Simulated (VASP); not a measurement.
# GaBi in VASP: a series of runs, part 2 of 2

VASP 6.6.1.

## (4) Work function, PBE

Input file INCAR:

```
SYSTEM = GaBi
PREC     = Accurate       ! precision mode
ENCUT    = 520            ! plane-wave cutoff, eV
EDIFF    = 1E-7           ! SCF threshold, eV
ISMEAR   = -1             ! smearing method
SIGMA    = 0.05           ! smearing width, eV
LREAL    = .False.        ! projectors in reciprocal space
LASPH    = .True.         ! aspherical terms in the spheres
NELM     = 100            ! most SCF steps
ALGO     = Normal         ! electronic algorithm
ISIF     = 2              ! what is computed and relaxed
LWAVE    = .False.        ! write WAVECAR
LCHARG   = .False.        ! write CHGCAR
LDIPOL   = .True.       
IDIPOL   = 3            
DIPOL    = 0.5 0.5 0.500
GGA      = PE             ! functional
EFIELD   = -0.1         
LVHAR    = .True.       
LVACPOTAV= .True.
```

Input file KPOINTS:

```
regular mesh
0
Gamma
  7 7 1
  0 0 0
```

Input file POSCAR:

```
GaBi
1.0
    4.5009669468      0.0000000000      0.0000000000
   -2.2504834734      3.8979517175      0.0000000000
    0.0000000000      0.0000000000     23.2688042766
Bi Ga
3 3
Direct
    0.3333333333      0.6666666667      0.3223199573
    0.6666666667      0.3333333333      0.4802577730
    0.0000000000      0.0000000000      0.6381955888
    0.6666666667      0.3333333333      0.3618044112
    0.0000000000      0.0000000000      0.5197422270
    0.3333333333      0.6666666667      0.6776800427
```

Potentials or basis: VASP PAW PBE potentials, release 64 (Bi_d, Ga_d).

On the command line:

```bash
$ cat potpaw_PBE.64/Bi_d/POTCAR potpaw_PBE.64/Ga_d/POTCAR > POTCAR
$ mpirun -np 1 vasp_std > vasp.out
```

OUTCAR:

```text
SYSTEM = GaBi
   PREC = Accurate
   ENCUT = 520
   EDIFF = 1E-7
   ISMEAR = -1
   LREAL = .False.
   LASPH = .True.
   NELM = 100
   ISIF = 2
   GGA = PE

 ion  position               nearest neighbor table
   1  0.333  0.667  0.322-   4 2.76   4 2.76   4 2.76
   2  0.667  0.333  0.480-   4 2.76   5 2.76   5 2.76   5 2.76
   3  0.000  0.000  0.638-   6 2.76   5 2.76   6 2.76   6 2.76
   4  0.667  0.333  0.362-   1 2.76   1 2.76   2 2.76   1 2.76
   5  0.000  0.000  0.520-   3 2.76   2 2.76   2 2.76   2 2.76
   6  0.333  0.667  0.678-   3 2.76   3 2.76   3 2.76

[... 616 lines left out ...]
  Total        1.3260554      1.3260554      2.4903597      0.0000000      0.0000000      0.0000000
  in kB        5.2042232      5.2042232      9.7736396      0.0000000      0.0000000      0.0000000
  external PRESSURE =       6.7273620 kB  Pullay stress =       0.0000000 kB

 VOLUME and BASIS-vectors are now :
 -----------------------------------------------------------------------------
  energy-cutoff  :      520.00
  volume of cell :      408.24
      direct lattice vectors                 reciprocal lattice vectors
     4.500966947  0.000000000  0.000000000     0.222174482  0.128272497  0.000000000
    -2.250483473  3.897951717  0.000000000     0.000000000  0.256544994  0.000000000
     0.000000000  0.000000000 23.268804277     0.000000000  0.000000000  0.042975994

 POSITION                                       TOTAL-FORCE (eV/Angst)
 -----------------------------------------------------------------------------------
     -0.00000      2.59863      7.50000        -0.000000      0.000000     -0.257131
      2.25048      1.29932     11.17502        -0.000000      0.000000      0.343525
      0.00000      0.00000     14.85005        -0.000000      0.000000      0.655325
      2.25048      1.29932      8.41876         0.000000     -0.000000     -0.159324
      0.00000      0.00000     12.09378        -0.000000      0.000000     -0.391394
     -0.00000      2.59863     15.76880         0.000000      0.000000     -0.191001
 -----------------------------------------------------------------------------------
    total drift:                               -0.000003      0.000001      0.000613

  FREE ENERGIE OF THE ION-ELECTRON SYSTEM (eV)
  ---------------------------------------------------
  free  energy   TOTEN  =       -19.1186310511 eV

  energy  without entropy=      -19.0934402485  energy(sigma->0) =      -19.10603565

 vacuum level on the upper side and lower side of the slab         3.992         4.042
```

OSZICAR:

```text
N       E                     dE             d eps       ncg     rms          rms(c)
DAV:   1     0.781906390263E+03    0.78191E+03   -0.41548E+04   896   0.180E+03
DAV:   2     0.837333688433E+02   -0.69817E+03   -0.68566E+03   826   0.472E+02
DAV:   3    -0.138259770750E+02   -0.97559E+02   -0.96274E+02   944   0.185E+02
[... 19 lines left out ...]
DAV:  23    -0.191186297137E+02   -0.34790E-05   -0.27582E-07   542   0.899E-04    0.369E-04
DAV:  24    -0.191186305653E+02   -0.85161E-06   -0.68366E-08   608   0.680E-04    0.200E-04
DAV:  25    -0.191186309144E+02   -0.34906E-06   -0.42962E-08   548   0.440E-04    0.627E-05
DAV:  26    -0.191186310373E+02   -0.12294E-06   -0.17070E-08   576   0.354E-04    0.501E-05
DAV:  27    -0.191186310511E+02   -0.13770E-07   -0.97096E-10   568   0.218E-04
   1 F= -.19118631E+02 E0= -.19106036E+02  d E =-.251908E-01
```

stdout:

```text
POSCAR found type information on POSCAR BiGa
 POSCAR found :  2 types and       6 ions
 scaLAPACK will be used
 LDA part: xc-table for (Slater+PW92), standard interpolation
 POSCAR, INCAR and KPOINTS ok, starting setup
 FFT: planning ... GRIDC
 FFT: planning ... GRID_SOFT
 FFT: planning ... GRID
 WAVECAR not read
 entering main loop
 -----------------------------------------------------------------------------
|                                                                             |
|           W    W    AA    RRRRR   N    N  II  N    N   GGGG   !!!           |
|           W    W   A  A   R    R  NN   N  II  NN   N  G    G  !!!           |
|           W    W  A    A  R    R  N N  N  II  N N  N  G       !!!           |
|           W WW W  AAAAAA  RRRRR   N  N N  II  N  N N  G  GGG   !            |
|           WW  WW  A    A  R   R   N   NN  II  N   NN  G    G                |
|           W    W  A    A  R    R  N    N  II  N    N   GGGG   !!!           |
|                                                                             |
|     Did not find any points to average over, which means that no vacuum     |
|     field-free region was found. Please increase the size of  your cell     |
|     in the dimension of the dipole correction to obtain accurate            |
|     workfunction values.                                                    |
|                                                                             |
 -----------------------------------------------------------------------------
```

It took 6.6 min on 1 thread of Intel Xeon Platinum 8375C at 2.90GHz (Ice Lake), shared host; peak memory 0.58 GiB.

What came out:

```
Free energy                     : -19.1186 eV
Largest force                   : 0.655 eV/Å
Band gap on the k mesh          : none (metal or under the smearing width)
Work function of the upper face : 4.13 eV
Work function of the lower face : 4.18 eV
```

Forces in eV/Å, atoms in the order of the input:
```
Bi   0.000  0.000 -0.257
Bi   0.000  0.000  0.344
Bi   0.000  0.000  0.655
Ga   0.000  0.000 -0.159
Ga   0.000  0.000 -0.391
Ga   0.000  0.000 -0.191
```

Levels at points of the mesh, in eV from the Fermi level:
```csv
k point,band 38,band 39,band 40,band 41,band 42,band 43,band 44,band 45,band 46,band 47
"(0.00, 0.00, 0.00)",-0.83,-0.34,-0.34,-0.14,0.25,0.25,0.32,0.50,1.39,3.13
```

Caveat: spin-orbit coupling is left out, which moves the levels of the heavy elements.
